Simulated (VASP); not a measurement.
# HoO (P-6m2) in VASP: notebook

HoO is run at these levels: PBE, PBE+D3(BJ); tasks: single point, relaxation of cell and atoms.

Everything below comes from runs of VASP 6.6.1. Logs are shortened: lines on timing, memory, paths and dates and some standing lists are left out, and cuts for length are marked.

## 1. The cell of the first run

It takes space group P-6m2 (No. 187, hexagonal). Conventional cell: a = 3.250 Å, b = 3.250 Å, c = 3.079 Å, α = 90.00°, β = 90.00°, γ = 120.00°. Within 3.3 Å of Ho (site symmetry -6m2) lie 6 O at 2.43 Å and 8 Ho at 3.08 to 3.25 Å. O (site symmetry -6m2) has 6 Ho at 2.43 Å and 8 O at 3.08 to 3.25 Å within 3.3 Å.

The cell was generated, and may not be a known phase.

## 2. Single point, PBE

File INCAR:

```
SYSTEM = HoO
PREC     = Accurate       ! precision mode
ENCUT    = 600            ! plane-wave cutoff, eV
EDIFF    = 1E-6           ! SCF threshold, eV
ISMEAR   = 0              ! smearing method
SIGMA    = 0.1            ! smearing width, eV
LREAL    = .FALSE.        ! projectors in reciprocal space
LASPH    = .TRUE.         ! aspherical terms in the spheres
NELM     = 200            ! most SCF steps
ALGO     = Normal         ! electronic algorithm
ISIF     = 2              ! what is computed and relaxed
LWAVE    = .FALSE.        ! write WAVECAR
LCHARG   = .FALSE.        ! write CHGCAR
GGA      = PE             ! functional
NBANDS   = 14             ! bands
GGA_COMPAT= .FALSE.      
LMAXMIX  = 6              ! l up to which the mixer works
```

File KPOINTS:

```
Automatic mesh
0
G
  6 6 6
  0 0 0
```

File POSCAR:

```
HoO
1.0
    3.2503665762      0.0000000000      0.0000000000
   -1.6251832881      2.8149000266      0.0000000000
    0.0000000000      0.0000000000      3.0790591363
Ho O
1 1
Direct
    0.0000000000      0.0000000000      0.0000000000
    0.6666666667      0.3333333333      0.5000000000
```

Potentials or basis: VASP PAW PBE potentials, release 64 (Ho_3, O), 4f in core.

On the command line:

```console
$ cat potpaw_PBE.64/Ho_3/POTCAR potpaw_PBE.64/O/POTCAR > POTCAR
$ mpirun -np 1 vasp_std > vasp.out
```

OUTCAR:

```text
SYSTEM = HoO
   PREC = Accurate
   ENCUT = 600
   EDIFF = 1E-6
   ISMEAR = 0
   LREAL = .FALSE.
   LASPH = .TRUE.
   NELM = 200
   ISIF = 2
   GGA = PE

 ion  position               nearest neighbor table
   1  0.000  0.000  0.000-   2 2.43   2 2.43   2 2.43   2 2.43   2 2.43   2 2.43
   2  0.667  0.333  0.500-   1 2.43   1 2.43   1 2.43   1 2.43   1 2.43   1 2.43

  LATTYP: Found a hexagonal cell.
 ALAT       =     3.2503665762
 C/A-ratio  =     0.9472959631

  Lattice vectors:

 A1 = (   3.2503665762,   0.0000000000,   0.0000000000)
 A2 = (  -1.6251832881,   2.8149000266,   0.0000000000)
 A3 = (   0.0000000000,   0.0000000000,   3.0790591363)

Analysis of symmetry for initial positions (statically):
=====================================================================
 Subroutine PRICEL returns:
 Original cell was already a primitive cell.

 Routine SETGRP: Setting up the symmetry group for a
 hexagonal supercell.

 Subroutine GETGRP returns: Found 12 space group operations
 (whereof 12 operations were pure point group operations)
 out of a pool of 24 trial point group operations.

The static configuration has the point symmetry D_3h.

Analysis of symmetry for dynamics (positions and initial velocities):
=====================================================================
 Subroutine PRICEL returns:
 Original cell was already a primitive cell.

 Routine SETGRP: Setting up the symmetry group for a
 hexagonal supercell.

 Subroutine GETGRP returns: Found 12 space group operations
 (whereof 12 operations were pure point group operations)
 out of a pool of 24 trial point group operations.

The dynamic configuration has the point symmetry D_3h.

 Subroutine INISYM returns: Found 12 space group operations
 (whereof 12 operations are pure point group operations),
 and found     1 'primitive' translations

----------------------------------------------------------------------------------------

                                     Primitive cell

  volume of cell :      28.1717

  direct lattice vectors                    reciprocal lattice vectors
     3.250366576  0.000000000  0.000000000     0.307657606  0.177626202  0.000000000
    -1.625183288  2.814900027  0.000000000     0.000000000  0.355252403  0.000000000
     0.000000000  0.000000000  3.079059136     0.000000000  0.000000000  0.324774535

  length of vectors
     3.250366576  3.250366576  3.079059136     0.355252403  0.355252403  0.324774535

  position of ions in fractional coordinates (direct lattice)
     0.000000000  0.000000000  0.000000000
     0.666666667  0.333333333  0.500000000

  ion indices of the primitive-cell ions
   primitive index   ion index
                 1           1
                 2           2

----------------------------------------------------------------------------------------

 KPOINTS: Automatic mesh

Automatic generation of k-mesh.
 Grid dimensions read from file:
 generate k-points for:    6    6    6

 Generating k-lattice:

  Cartesian coordinates                     Fractional coordinates (reciprocal lattice)
     0.051276268  0.029604367  0.000000000     0.166666667  0.000000000  0.000000000
     0.000000000  0.059208734  0.000000000     0.000000000  0.166666667  0.000000000
     0.000000000  0.000000000  0.054129089     0.000000000  0.000000000  0.166666667

  Length of vectors
     0.059208734  0.059208734  0.054129089

  Shift w.r.t. Gamma in fractional coordinates (k-lattice)
     0.000000000  0.000000000  0.000000000

 Subroutine IBZKPT returns following result:
 ===========================================

 Found     28 irreducible k-points:

 Following reciprocal coordinates:
            Coordinates               Weight
  0.000000  0.000000  0.000000      1.000000
  0.166667 -0.000000  0.000000      6.000000
  0.333333 -0.000000  0.000000      6.000000
  0.500000 -0.000000  0.000000      3.000000
  0.166667  0.166667  0.000000      6.000000
  0.333333  0.166667  0.000000     12.000000
[... 16 lines left out ...]
  0.166667 -0.000000  0.500000      6.000000
  0.333333 -0.000000  0.500000      6.000000
 [... further k-points ...]
   k-points           NKPTS =     28   k-points in BZ     NKDIM =     28   number of bands    NBANDS=     14
   number of dos      NEDOS =    301   number of ions     NIONS =      2
   total plane-waves  NPLWV =  21952
   dimension x,y,z NGX =    28 NGY =   28 NGZ =   28
   dimension x,y,z NGXF=    56 NGYF=   56 NGZF=   56
   ions per type =               1   1
   NGX,Y,Z   is equivalent  to a cutoff of  14.32, 14.32, 15.12 a.u.
   NGXF,Y,Z  is equivalent  to a cutoff of  28.64, 28.64, 30.24 a.u.
 SYSTEM =  HoO
   PREC   = accura    normal or accurate (medium, high low for compatibility)
   ISTART =      0    job   : 0-new  1-cont  2-samecut
   ICHARG =      2    charge: 1-file 2-atom 10-const
   ISPIN  =      1    spin polarized calculation?
   LNONCOLLINEAR =      F non collinear calculations
   LSORBIT =      F    spin-orbit coupling
   LASPH  =      T    aspherical Exc in radial PAW
   ENCUT  =  600.0 eV  44.10 Ry    6.64 a.u.   6.49  6.49  6.15*2*pi/ulx,y,z
   NELM   =    200;   NELMIN=  2; NELMDL= -5     # of ELM steps
   EDIFF  = 0.1E-05   stopping-criterion for ELM
   LREAL  =      F    real-space projection
   EDIFFG = 0.1E-04   stopping-criterion for IOM
   NSW    =      0    number of steps for IOM
   IBRION =     -1    ionic relax: 0-MD 1-quasi-New 2-CG
   NFREE  =      0    steps in history (QN), initial steepest desc. (CG)
   ISIF   =      2    stress and relaxation
   ISYM   =      2    0-nonsym 1-usesym 2-fastsym
   POTIM  = 0.5000    time-step for ionic-motion
   TEBEG  =    0.0;   TEEND  =   0.0 temperature during run
   PSTRESS=    0.0 pullay stress
   NELECT =      15.0000    total number of electrons
   NUPDOWN=      -1.0000    fix difference up-down
   EMIN   =  10.00;   EMAX   =-10.00  energy-range for DOS
   EFERMI =   0.00;   METHOD = LEGACY
   ISMEAR =     0;   SIGMA  =   0.10  broadening in eV -4-tet -1-fermi 0-gaus
   EFERMI_NEDOS =   21; number of points for ismear=-14 and -15
   IALGO  =     38    algorithm
   IMIX   =      4    mixing-type and parameters
     AMIX     =   0.40;   BMIX     =  1.00
     AMIX_MAG =   1.60;   BMIX_MAG =  1.00
  volume/ion in A,a.u.               =      14.09        95.06
  Fermi-wavevector in a.u.,A,eV,Ry     =   1.326888  2.507454 23.954835  1.760631
  Thomas-Fermi vector in A             =   2.456241
   LORBIT       =      0    0 simple, 1 ext, 2 COOP (PROOUT), +10 PAW based schemes
   GGA     = PE    functional components
   LHFCALC =     F    Hartree Fock is set to
   AEXX    =    0.0000 exact exchange contribution
   IVDW    =     0    specifies the selected vdW correction
   LEPSILON=     F    determine dielectric tensor
   LRPA    =     F    only Hartree local field effects (RPA)
 non-spin polarized calculation
 Gauss-broadening in eV      SIGMA  =   0.10
  energy-cutoff  :      600.00
  volume of cell :       28.17
 maximum number of plane-waves:       966
 NGX is ok and might be reduce to    28
   NGX = 13   NGY = 13   NGZ = 13

 number of electron      15.0000001 magnetization

 Free energy of the ion-electron system (eV)
  ---------------------------------------------------
  ext. energy  EPLUGINS =         0.00000000
  ---------------------------------------------------
  free energy    TOTEN  =       -14.52652258 eV

  energy without entropy =      -14.51325452  energy(sigma->0) =      -14.51988855

 E-fermi :   6.1013     XC(G=0): -11.6071

 val. band max:        6.0556433426   @ k =   0.3333   0.1667   0.1667
 cond. band min:       6.1039590417   @ k =   0.3333  -0.0000   0.3333
 fundamental gap:      0.0483156991
 Fermi energy:         6.1013388473

 k-point     1 :       0.0000    0.0000    0.0000
  band No.  band energies     occupation
      1     -17.8346      2.00000
      2     -17.8346      2.00000
      3     -17.7843      2.00000
      4     -14.1473      2.00000
      5       0.9188      2.00000
      6       0.9188      2.00000
      7       1.7167      2.00000
      8       4.0208      2.00000
      9       5.8887      1.99736
     10       9.7108      0.00000
     11       9.7108      0.00000
     12      12.4710      0.00000
     13      12.4710      0.00000
     14      17.5698      0.00000

 k-point     2 :       0.1667   -0.0000    0.0000
  band No.  band energies     occupation
      1     -18.2934      2.00000
      2     -17.9045      2.00000
      3     -17.7408      2.00000
      4     -13.7736      2.00000
      5       0.1545      2.00000
      6       1.0761      2.00000
      7       1.4591      2.00000
      8       4.7090      2.00000
      9       7.1196      0.00000
     10       8.8794      0.00000
     11      10.2272      0.00000
     12      12.2095      0.00000
     13      12.2764      0.00000
     14      18.2090      0.00000

 k-point     3 :       0.3333   -0.0000    0.0000
  band No.  band energies     occupation
      1     -19.0273      2.00000
      2     -18.0408      2.00000
      3     -17.6526      2.00000
      4     -13.2109      2.00000
      5      -0.7313      2.00000
      6       0.9760      2.00000
      7       1.3405      2.00000
      8       5.0794      2.00000
      9       8.4979      0.00000
     10       9.9171      0.00000
     11      11.7408      0.00000
     12      11.7498      0.00000
     13      11.7559      0.00000
     14      17.9730      0.00000
[... 324 lines left out ...]
 k-point    23 :       0.1667   -0.0000    0.5000
  band No.  band energies     occupation
      1     -19.3799      2.00000
      2     -17.9953      2.00000
      3     -17.7637      2.00000
      4     -12.7803      2.00000
      5      -1.1410      2.00000
      6       0.9061      2.00000
      7       0.9399      2.00000
      8       6.4293      0.00000
      9       8.8938      0.00000
     10       8.9523      0.00000
     11       9.9242      0.00000
     12      10.6812      0.00000
     13      13.8783      0.00000
     14      16.7177      0.00000

 k-point    24 :       0.3333   -0.0000    0.5000
  band No.  band energies     occupation
      1     -19.0409      2.00000
      2     -18.5373      2.00000
      3     -17.8833      2.00000
      4     -13.2754      2.00000
      5      -0.5032      2.00000
      6       0.4015      2.00000
      7       0.4596      2.00000
      8       6.2855      0.00921
      9       8.5980      0.00000
     10      11.2770      0.00000
     11      11.7015      0.00000
     12      12.0092      0.00000
     13      16.4274      0.00000
     14      16.9280      0.00000

 [... further k-points ...]

------------------------ aborting loop because EDIFF is reached ----------------------------------------

  FORCE on cell =-STRESS in cart. coord.  units (eV):
  Direction    XX          YY          ZZ          XY          YZ          ZX
  --------------------------------------------------------------------------------------
  -------------------------------------------------------------------------------------
  Total        0.1510836      0.1510836      0.1682739      0.0000000     -0.0000000     -0.0000000
  in kB        8.5924008      8.5924008      9.5700435      0.0000000     -0.0000000     -0.0000000
  external PRESSURE =       8.9182817 kB  Pullay stress =       0.0000000 kB

 VOLUME and BASIS-vectors are now :
 -----------------------------------------------------------------------------
  energy-cutoff  :      600.00
  volume of cell :       28.17
      direct lattice vectors                 reciprocal lattice vectors
     3.250366576  0.000000000  0.000000000     0.307657606  0.177626202  0.000000000
    -1.625183288  2.814900027  0.000000000     0.000000000  0.355252403  0.000000000
     0.000000000  0.000000000  3.079059136     0.000000000  0.000000000  0.324774535

 POSITION                                       TOTAL-FORCE (eV/Angst)
 -----------------------------------------------------------------------------------
      0.00000      0.00000      0.00000        -0.000000      0.000000      0.000000
      1.62518      0.93830      1.53953         0.000000     -0.000000      0.000000
 -----------------------------------------------------------------------------------
    total drift:                               -0.000001      0.000000      0.000000

  FREE ENERGIE OF THE ION-ELECTRON SYSTEM (eV)
  ---------------------------------------------------
  free  energy   TOTEN  =       -14.5265225844 eV

  energy  without entropy=      -14.5132545167  energy(sigma->0) =      -14.51988855
```

Wall time 7.3 s (1 thread of Intel Xeon 6975P-C (Granite Rapids), shared host); peak memory 0.17 GiB.

What came out:

```
Free energy            : -14.5265 eV
Pressure               : 0.9 GPa
Band gap on the k mesh : zero (an odd number of electrons rules out a gap without spin polarisation)
```

Stress tensor (GPa, compression positive):
```
0.86 0.00 0.00
0.00 0.86 0.00
0.00 0.00 0.96
```

Caveat: the k points lie up to 0.37 Å⁻¹ apart, too coarse for converged energies and pressures of a metal; spin-orbit coupling is left out, which moves the levels of the heavy elements; the 4f electrons are frozen in the core, so they carry no moment and show no levels; an odd number of electrons without spin polarisation forces a metal; a magnetic or distorted state may lie lower; the run has no spin polarisation. Spin polarisation is off, so any magnetic state and its effect on volume and gap are missing.

(Continued in part 2 of 3.)

The gap in the log of VASP goes by the Fermi energy; the results here count the filled bands.